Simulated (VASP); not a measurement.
# CO₂, equation of state: which settings are enough?

CO₂, I-42d (no. 122), 6 atoms in the cell. RPBE; PAW potentials O, C (PBE set). VASP 6.6.1.

Wanted: equilibrium volume within 0.2 %; bulk modulus within 1 %.

What the run is for: equation of state; Accuracy asked: standard.

The series start from Plane-wave cutoff (eV): 520; k-point mesh: 8 × 8 × 8; Volumes: 5 from 0.92 to 1.08; Precision mode (PREC): Accurate; Electronic threshold (eV): 1e-6; Aspherical gradient terms in the spheres (LASPH): yes; Start of each volume: each volume from scratch. Each series keeps the choices made before it, and each single choice may use up half of a tolerance. Times cover all steps of a run.

## Plane-wave cutoff (eV)

| Plane-wave cutoff (eV) | Equilibrium volume (Å³/atom) | Bulk modulus (GPa) | Time (s) |
|---|---|---|---|
| 320 | 8.121 | 270.3 | 18 |
| 400 | 8.032 | 246.6 | 26 |
| 460 | 8.051 | 238.4 | 32 |
| 520 | 8.054 | 238.5 | 32 |
| 600 | 8.052 | 238.9 | 39 |
| 700 | 8.044 | 240 | 47 |
| 840 (reference) | 8.039 | 240 | 70 |

Chosen: 700, the loosest value from which every tighter one stays within half of the tolerance.

## k-point mesh

| k-point mesh | Equilibrium volume (Å³/atom) | Bulk modulus (GPa) | Time (s) |
|---|---|---|---|
| 3 × 3 × 3 | 8.043 | 240.9 | 14 |
| 4 × 4 × 4 | 8.044 | 239.7 | 25 |
| 5 × 5 × 5 | 8.044 | 239.7 | 27 |
| 6 × 6 × 6 | 8.044 | 240 | 30 |
| 8 × 8 × 8 | 8.044 | 240 | 47 |
| 10 × 10 × 10 | 8.044 | 239.9 | 64 |
| 12 × 12 × 12 (reference) | 8.044 | 240.1 | 93 |

Chosen: 3 × 3 × 3.

## Volumes

| Volumes | Equilibrium volume (Å³/atom) | Bulk modulus (GPa) | Time (s) |
|---|---|---|---|
| 5 from 0.88 to 1.12 | 8.045 | 240 | 14 |
| 5 from 0.92 to 1.08 | 8.043 | 240.9 | 14 |
| 7 from 0.91 to 1.09 (reference) | 8.044 | 241.1 | 18 |

Chosen: 5 from 0.88 to 1.12.

## Precision mode (PREC)

| Precision mode (PREC) | Equilibrium volume (Å³/atom) | Bulk modulus (GPa) | Time (s) |
|---|---|---|---|
| SingleN | 8.047 | 239.2 | 7.7 |
| Normal | 8.045 | 240 | 9.4 |
| Accurate (reference) | 8.045 | 240 | 14 |

Chosen: SingleN.

## Electronic threshold (eV)

| Electronic threshold (eV) | Equilibrium volume (Å³/atom) | Bulk modulus (GPa) | Time (s) |
|---|---|---|---|
| 0.001 | 8.047 | 239.2 | 6.5 |
| 0.0001 | 8.047 | 239.2 | 6.7 |
| 1e-5 | 8.047 | 239.2 | 7.2 |
| 1e-6 | 8.047 | 239.2 | 7.7 |
| 1e-7 (reference) | 8.047 | 239.2 | 8.3 |

Chosen: 0.001.

## Aspherical gradient terms in the spheres (LASPH)

| Aspherical gradient terms in the spheres (LASPH) | Equilibrium volume (Å³/atom) | Bulk modulus (GPa) | Time (s) |
|---|---|---|---|
| yes | 8.047 | 239.2 | 6.5 |
| no | 8.041 | 239.5 | 5.6 |

Chosen: yes; no other choice that stays within half of the tolerance saves 30 % of the time.

## Start of each volume

| Start of each volume | Equilibrium volume (Å³/atom) | Bulk modulus (GPa) | Time (s) |
|---|---|---|---|
| each volume from scratch | 8.047 | 239.2 | 6.5 |
| orbitals of the volume before (WAVECAR) | 8.047 | 239.2 | 5.6 |

Chosen: each volume from scratch.

## All choices together

| Input | Equilibrium volume (Å³/atom) | Bulk modulus (GPa) | Time (s) |
|---|---|---|---|
| the program's defaults (naive) | 8.026 | 288.5 | 8.1 |
| chosen settings | 8.047 | 239.2 | 6.5 |
| reference settings throughout | 8.039 | 240 | 218 |

The tolerance is met.

## The input

INCAR:
```
SYSTEM = CO2
GGA = RP
ISMEAR = 0
SIGMA = 0.03
LWAVE = .False.
LCHARG = .False.
ISIF = 2
NSW = 0
PREC = SingleN
LASPH = .True.
LREAL = .False.
ALGO = Normal
EDIFF = 0.001
NELM = 120
GGA_COMPAT = .False.
ENCUT = 700
EFERMI = MIDGAP
KPAR = 4
```

KPOINTS:
```
Automatic mesh
0
Gamma
  3 3 3
  0 0 0
```

POSCAR.step1:
```
CO2
1.0
   -1.8923492320      1.8923492320      2.8883234703
    1.8923492320     -1.8923492320      2.8883234703
    1.8923492320      1.8923492320     -2.8883234703
O C
4 2
Direct
    0.8750000000      0.9597980000      0.5847980000
    0.3750000000      0.2902020000      0.4152020000
    0.0402020000      0.6250000000      0.9152020000
    0.7097980000      0.1250000000      0.0847980000
    0.0000000000      0.0000000000      0.0000000000
    0.7500000000      0.2500000000      0.5000000000
```

POSCAR.step2:
```
CO2
1.0
   -1.9344151377      1.9344151377      2.9525293477
    1.9344151377     -1.9344151377      2.9525293477
    1.9344151377      1.9344151377     -2.9525293477
O C
4 2
Direct
    0.8750000000      0.9597980000      0.5847980000
    0.3750000000      0.2902020000      0.4152020000
    0.0402020000      0.6250000000      0.9152020000
    0.7097980000      0.1250000000      0.0847980000
    0.0000000000      0.0000000000      0.0000000000
    0.7500000000      0.2500000000      0.5000000000
```

POSCAR.step3:
```
CO2
1.0
   -1.9747270000      1.9747270000      3.0140580000
    1.9747270000     -1.9747270000      3.0140580000
    1.9747270000      1.9747270000     -3.0140580000
O C
4 2
Direct
    0.8750000000      0.9597980000      0.5847980000
    0.3750000000      0.2902020000      0.4152020000
    0.0402020000      0.6250000000      0.9152020000
    0.7097980000      0.1250000000      0.0847980000
    0.0000000000      0.0000000000      0.0000000000
    0.7500000000      0.2500000000      0.5000000000
```

POSCAR.step4:
```
CO2
1.0
   -2.0134569700      2.0134569700      3.0731721843
    2.0134569700     -2.0134569700      3.0731721843
    2.0134569700      2.0134569700     -3.0731721843
O C
4 2
Direct
    0.8750000000      0.9597980000      0.5847980000
    0.3750000000      0.2902020000      0.4152020000
    0.0402020000      0.6250000000      0.9152020000
    0.7097980000      0.1250000000      0.0847980000
    0.0000000000      0.0000000000      0.0000000000
    0.7500000000      0.2500000000      0.5000000000
```

POSCAR.step5:
```
CO2
1.0
   -2.0507516601      2.0507516601      3.1300956775
    2.0507516601     -2.0507516601      3.1300956775
    2.0507516601      2.0507516601     -3.1300956775
O C
4 2
Direct
    0.8750000000      0.9597980000      0.5847980000
    0.3750000000      0.2902020000      0.4152020000
    0.0402020000      0.6250000000      0.9152020000
    0.7097980000      0.1250000000      0.0847980000
    0.0000000000      0.0000000000      0.0000000000
    0.7500000000      0.2500000000      0.5000000000
```

Commands (each step's output is kept before the next begins):
```
cat potpaw_PBE.64/O/POTCAR potpaw_PBE.64/C/POTCAR > POTCAR
cp POSCAR.step1 POSCAR
mpirun -np 8 vasp_std > vasp.out
cp POSCAR.step2 POSCAR
mpirun -np 8 vasp_std > vasp.out
cp POSCAR.step3 POSCAR
mpirun -np 8 vasp_std > vasp.out
cp POSCAR.step4 POSCAR
mpirun -np 8 vasp_std > vasp.out
cp POSCAR.step5 POSCAR
mpirun -np 8 vasp_std > vasp.out
```

Limits: Every volume keeps the cell's shape and the atoms' fractional positions, so the modulus is that of a clamped cell, stiffer than the relaxed one, above all in layered crystals.

The chosen input took VASP 6.6.1 6.5 s on 8 cores (Intel Xeon 6975P-C (Granite Rapids)), a shared host.

## An input that fails: cutoff far too low

It runs to its end, but against the unchanged starting input it is off by 5.1 % in the equilibrium volume, 33 % in the bulk modulus.

Changes against the starting input:
```
(all steps)
- PREC = Accurate
- NELM = 120
- ENCUT = 520
+ PREC = Low
+ NELM = 55
+ ENCUT = 240
```
